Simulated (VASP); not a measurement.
# ScTe (P6_3/mmc) in VASP: single point with PBE

Aim: the single point of ScTe with PBE.

Program: VASP 6.6.1. These are calculated values, not measurements. Logs are shortened: lines on timing, memory, paths and dates and some standing lists are left out, and cuts for length are marked.

**1. The structure**

Symmetry: P6_3/mmc, No. 194, hexagonal system. Conventional cell: a = 4.122 Å, b = 4.122 Å, c = 6.735 Å, α = 90.00°, β = 90.00°, γ = 120.00°. Sc (site symmetry -3m) is surrounded by 6 Te at 2.92 Å. Around Te (site symmetry -6m2) lie 6 Sc at 2.92 Å.

**2. Single point, PBE**

INCAR reads:

```
ALGO = Fast
EDIFF = 1E-7
ENCUT = 520
GGA = PE
ISIF = 2
ISMEAR = -1
LASPH = T
LCHARG = F
LREAL = F
LWAVE = F
NBANDS = 25
NELM = 100
PREC = Accurate
SIGMA = 0.05
```

KPOINTS reads:

```
k-points
0
Gamma
  10 10 6
```

POSCAR reads:

```
ScTe
1.0
    4.1220014227      0.0000000000      0.0000000000
   -2.0610007114      3.5697579465      0.0000000000
    0.0000000000      0.0000000000      6.7350000000
Sc Te
2 2
Direct
    0.0000000000      0.0000000000      0.0000000000
    0.0000000000      0.0000000000      0.5000000000
    0.3333333333      0.6666666667      0.2500000000
    0.6666666667      0.3333333333      0.7500000000
```

Potentials or basis: VASP PAW PBE potentials, release 64 (Sc_sv, Te).

Launch:

```
cat potpaw_PBE.64/Sc_sv/POTCAR potpaw_PBE.64/Te/POTCAR > POTCAR
mpirun -np 1 vasp_std > vasp.out
```

OUTCAR:

```text
EDIFF = 1E-7
   ENCUT = 520
   GGA = PE
   ISIF = 2
   ISMEAR = -1
   LASPH = T
   LREAL = F
   NELM = 100
   PREC = Accurate

 ion  position               nearest neighbor table
   1  0.000  0.000  0.000-   3 2.92   4 2.92   4 2.92   3 2.92   4 2.92   3 2.92   2 3.37   2 3.37

   2  0.000  0.000  0.500-   3 2.92   4 2.92   4 2.92   3 2.92   4 2.92   3 2.92   1 3.37   1 3.37

   3  0.333  0.667  0.250-   1 2.92   2 2.92   1 2.92   2 2.92   1 2.92   2 2.92
   4  0.667  0.333  0.750-   1 2.92   2 2.92   1 2.92   2 2.92   1 2.92   2 2.92

  LATTYP: Found a hexagonal cell.
 ALAT       =     4.1220014227
 C/A-ratio  =     1.6339150110

  Lattice vectors:

 A1 = (   4.1220014227,   0.0000000000,   0.0000000000)
 A2 = (  -2.0610007114,   3.5697579465,   0.0000000000)
 A3 = (   0.0000000000,   0.0000000000,   6.7350000000)

Analysis of symmetry for initial positions (statically):
=====================================================================
 Subroutine PRICEL returns:
 Original cell was already a primitive cell.

 Routine SETGRP: Setting up the symmetry group for a
 hexagonal supercell.

 Subroutine GETGRP returns: Found 24 space group operations
 (whereof 12 operations were pure point group operations)
 out of a pool of 24 trial point group operations.

The static configuration has the point symmetry D_3d.
 The point group associated with its full space group is D_6h.

Analysis of symmetry for dynamics (positions and initial velocities):
=====================================================================
 Subroutine PRICEL returns:
 Original cell was already a primitive cell.

 Routine SETGRP: Setting up the symmetry group for a
 hexagonal supercell.

 Subroutine GETGRP returns: Found 24 space group operations
 (whereof 12 operations were pure point group operations)
 out of a pool of 24 trial point group operations.

The dynamic configuration has the point symmetry D_3d.
 The point group associated with its full space group is D_6h.

 Subroutine INISYM returns: Found 24 space group operations
 (whereof 12 operations are pure point group operations),
 and found     1 'primitive' translations

----------------------------------------------------------------------------------------

                                     Primitive cell

  volume of cell :      99.1025

  direct lattice vectors                    reciprocal lattice vectors
     4.122001423  0.000000000  0.000000000     0.242600596  0.140065519  0.000000000
    -2.061000711  3.569757946  0.000000000     0.000000000  0.280131038  0.000000000
     0.000000000  0.000000000  6.735000000     0.000000000  0.000000000  0.148478099

  length of vectors
     4.122001423  4.122001423  6.735000000     0.280131038  0.280131038  0.148478099

  position of ions in fractional coordinates (direct lattice)
     0.000000000  0.000000000  0.000000000
     0.000000000  0.000000000  0.500000000
     0.333333333  0.666666667  0.250000000
     0.666666667  0.333333333  0.750000000

  ion indices of the primitive-cell ions
   primitive index   ion index
                 1           1
                 2           2
                 3           3
                 4           4

----------------------------------------------------------------------------------------

 KPOINTS: k-points

Automatic generation of k-mesh.
 Grid dimensions read from file:
 generate k-points for:   10   10    6

 Generating k-lattice:

  Cartesian coordinates                     Fractional coordinates (reciprocal lattice)
     0.024260060  0.014006552  0.000000000     0.100000000  0.000000000  0.000000000
     0.000000000  0.028013104  0.000000000     0.000000000  0.100000000  0.000000000
     0.000000000  0.000000000  0.024746350     0.000000000  0.000000000  0.166666667

  Length of vectors
     0.028013104  0.028013104  0.024746350

  Shift w.r.t. Gamma in fractional coordinates (k-lattice)
     0.000000000  0.000000000  0.000000000

 Subroutine IBZKPT returns following result:
 ===========================================

 Found     56 irreducible k-points:

 Following reciprocal coordinates:
            Coordinates               Weight
  0.000000  0.000000  0.000000      1.000000
  0.100000  0.000000  0.000000      6.000000
  0.200000  0.000000  0.000000      6.000000
  0.300000  0.000000  0.000000      6.000000
  0.400000  0.000000  0.000000      6.000000
  0.500000  0.000000  0.000000      3.000000
[... 16 lines left out ...]
  0.300000  0.100000  0.166667     24.000000
  0.400000  0.100000  0.166667     24.000000
 [... further k-points ...]
   k-points           NKPTS =     56   k-points in BZ     NKDIM =     56   number of bands    NBANDS=     25
   number of dos      NEDOS =    301   number of ions     NIONS =      4
   total plane-waves  NPLWV =  51200
   dimension x,y,z NGX =    32 NGY =   32 NGZ =   50
   dimension x,y,z NGXF=    64 NGYF=   64 NGZF=  100
   ions per type =               2   2
   NGX,Y,Z   is equivalent  to a cutoff of  12.91, 12.91, 12.34 a.u.
   NGXF,Y,Z  is equivalent  to a cutoff of  25.81, 25.81, 24.68 a.u.
 SYSTEM =  unknown system
   PREC   = accura    normal or accurate (medium, high low for compatibility)
   ISTART =      0    job   : 0-new  1-cont  2-samecut
   ICHARG =      2    charge: 1-file 2-atom 10-const
   ISPIN  =      1    spin polarized calculation?
   LNONCOLLINEAR =      F non collinear calculations
   LSORBIT =      F    spin-orbit coupling
   LASPH  =      T    aspherical Exc in radial PAW
   ENCUT  =  520.0 eV  38.22 Ry    6.18 a.u.   7.66  7.66 12.52*2*pi/ulx,y,z
   NELM   =    100;   NELMIN=  2; NELMDL= -5     # of ELM steps
   EDIFF  = 0.1E-06   stopping-criterion for ELM
   LREAL  =      F    real-space projection
   EDIFFG = 0.1E-05   stopping-criterion for IOM
   NSW    =      0    number of steps for IOM
   IBRION =     -1    ionic relax: 0-MD 1-quasi-New 2-CG
   NFREE  =      0    steps in history (QN), initial steepest desc. (CG)
   ISIF   =      2    stress and relaxation
   ISYM   =      2    0-nonsym 1-usesym 2-fastsym
   POTIM  = 0.5000    time-step for ionic-motion
   TEBEG  =    0.0;   TEEND  =   0.0 temperature during run
   PSTRESS=    0.0 pullay stress
   NELECT =      34.0000    total number of electrons
   NUPDOWN=      -1.0000    fix difference up-down
   EMIN   =  10.00;   EMAX   =-10.00  energy-range for DOS
   EFERMI =   0.00;   METHOD = LEGACY
   ISMEAR =    -1;   SIGMA  =   0.05  broadening in eV -4-tet -1-fermi 0-gaus
   EFERMI_NEDOS =   21; number of points for ismear=-14 and -15
   IALGO  =     68    algorithm
   IMIX   =      4    mixing-type and parameters
     AMIX     =   0.40;   BMIX     =  1.00
     AMIX_MAG =   1.60;   BMIX_MAG =  1.00
  volume/ion in A,a.u.               =      24.78       167.19
  Fermi-wavevector in a.u.,A,eV,Ry     =   1.146057  2.165734 17.870533  1.313447
  Thomas-Fermi vector in A             =   2.282743
   LORBIT       =      0    0 simple, 1 ext, 2 COOP (PROOUT), +10 PAW based schemes
   GGA     = PE    functional components
   LHFCALC =     F    Hartree Fock is set to
   AEXX    =    0.0000 exact exchange contribution
   IVDW    =     0    specifies the selected vdW correction
   LEPSILON=     F    determine dielectric tensor
   LRPA    =     F    only Hartree local field effects (RPA)
 non-spin polarized calculation
 RMM-DIIS sequential band-by-band and
  energy-cutoff  :      520.00
  volume of cell :       99.10
 maximum number of plane-waves:      2698
 NGX is ok and might be reduce to    32
   NGX = 15   NGY = 15   NGZ = 25

 number of electron      34.0000009 magnetization

 Free energy of the ion-electron system (eV)
  ---------------------------------------------------
  ext. energy  EPLUGINS =         0.00000000
  ---------------------------------------------------
  free energy    TOTEN  =       -23.42595372 eV

  energy without entropy =      -23.40259548  energy(sigma->0) =      -23.41427460

 E-fermi :   7.4751     XC(G=0): -10.0914

 val. band max:        7.4694966961   @ k =   0.2000   0.0000   0.5000
 cond. band min:       7.4863465368   @ k =   0.3000   0.2000   0.5000
 fundamental gap:      0.0168498407
 Fermi energy:         7.4751412896

 k-point     1 :       0.0000    0.0000    0.0000
  band No.  band energies     occupation
      1     -42.8044      2.00000
      2     -42.7899      2.00000
      3     -21.5278      2.00000
      4     -21.5278      2.00000
      5     -21.5084      2.00000
      6     -21.5084      2.00000
[... 17 lines left out ...]
     24       9.6937      0.00000
     25      10.1440      0.00000

 k-point     2 :       0.1000    0.0000    0.0000
  band No.  band energies     occupation
      1     -42.8042      2.00000
      2     -42.7896      2.00000
      3     -21.5320      2.00000
      4     -21.5288      2.00000
      5     -21.5116      2.00000
      6     -21.5090      2.00000
[... 17 lines left out ...]
     24       9.9644      0.00000
     25      10.5871      0.00000

 k-point     3 :       0.2000    0.0000    0.0000
  band No.  band energies     occupation
      1     -42.8036      2.00000
      2     -42.7891      2.00000
      3     -21.5430      2.00000
      4     -21.5313      2.00000
      5     -21.5200      2.00000
      6     -21.5107      2.00000
[... 17 lines left out ...]
     24       9.8940      0.00000
     25      10.9645      0.00000

 k-point     4 :       0.3000    0.0000    0.0000
  band No.  band energies     occupation
      1     -42.8029      2.00000
      2     -42.7885      2.00000
      3     -21.5565      2.00000
      4     -21.5344      2.00000
      5     -21.5304      2.00000
      6     -21.5129      2.00000
[... 17 lines left out ...]
     24       9.8221      0.00000
     25      11.0546      0.00000
[... 477 lines left out ...]
 k-point    22 :       0.2000    0.1000    0.1667
  band No.  band energies     occupation
      1     -42.8022      2.00000
      2     -42.7897      2.00000
      3     -21.5491      2.00000
      4     -21.5329      2.00000
      5     -21.5277      2.00000
      6     -21.5144      2.00000
[... 17 lines left out ...]
     24       9.9358      0.00000
     25      10.2248      0.00000

 k-point    23 :       0.3000    0.1000    0.1667
  band No.  band energies     occupation
      1     -42.8016      2.00000
      2     -42.7891      2.00000
      3     -21.5603      2.00000
      4     -21.5367      2.00000
      5     -21.5363      2.00000
      6     -21.5171      2.00000
[... 17 lines left out ...]
     24       9.7642      0.00000
     25      10.3217      0.00000

 k-point    24 :       0.4000    0.1000    0.1667
  band No.  band energies     occupation
      1     -42.8012      2.00000
      2     -42.7887      2.00000
      3     -21.5672      2.00000
      4     -21.5421      2.00000
      5     -21.5386      2.00000
      6     -21.5187      2.00000
[... 17 lines left out ...]
     24       9.7719      0.00000
     25      10.0782      0.00000

 [... further k-points ...]

------------------------ aborting loop because EDIFF is reached ----------------------------------------

  FORCE on cell =-STRESS in cart. coord.  units (eV):
  Direction    XX          YY          ZZ          XY          YZ          ZX
  --------------------------------------------------------------------------------------
  -------------------------------------------------------------------------------------
  Total        1.6441832      1.6441832      2.4517893     -0.0000000      0.0000000      0.0000000
  in kB       26.5813041     26.5813041     39.6377708     -0.0000000      0.0000000      0.0000000
  external PRESSURE =      30.9334597 kB  Pullay stress =       0.0000000 kB

 VOLUME and BASIS-vectors are now :
 -----------------------------------------------------------------------------
  energy-cutoff  :      520.00
  volume of cell :       99.10
      direct lattice vectors                 reciprocal lattice vectors
     4.122001423  0.000000000  0.000000000     0.242600596  0.140065519  0.000000000
    -2.061000711  3.569757946  0.000000000     0.000000000  0.280131038  0.000000000
     0.000000000  0.000000000  6.735000000     0.000000000  0.000000000  0.148478099

 POSITION                                       TOTAL-FORCE (eV/Angst)
 -----------------------------------------------------------------------------------
      0.00000      0.00000      0.00000        -0.000000     -0.000000      0.000000
      0.00000      0.00000      3.36750        -0.000000     -0.000000      0.000000
     -0.00000      2.37984      1.68375        -0.000000      0.000000      0.000000
      2.06100      1.18992      5.05125         0.000000      0.000000     -0.000000
 -----------------------------------------------------------------------------------
    total drift:                                0.000000     -0.000000      0.000000

  FREE ENERGIE OF THE ION-ELECTRON SYSTEM (eV)
  ---------------------------------------------------
  free  energy   TOTEN  =       -23.4259537155 eV

  energy  without entropy=      -23.4025954767  energy(sigma->0) =      -23.41427460
```

Wall time 76 s (1 thread of Intel Xeon 6975P-C (Granite Rapids), shared host); peak memory 0.3 GiB.

Results:

```
Free energy            : -23.4260 eV
Pressure               : 3.1 GPa
Band gap on the k mesh : none (metal or under the smearing width)
```

The run has no spin-orbit coupling, so splittings on Te are missing.
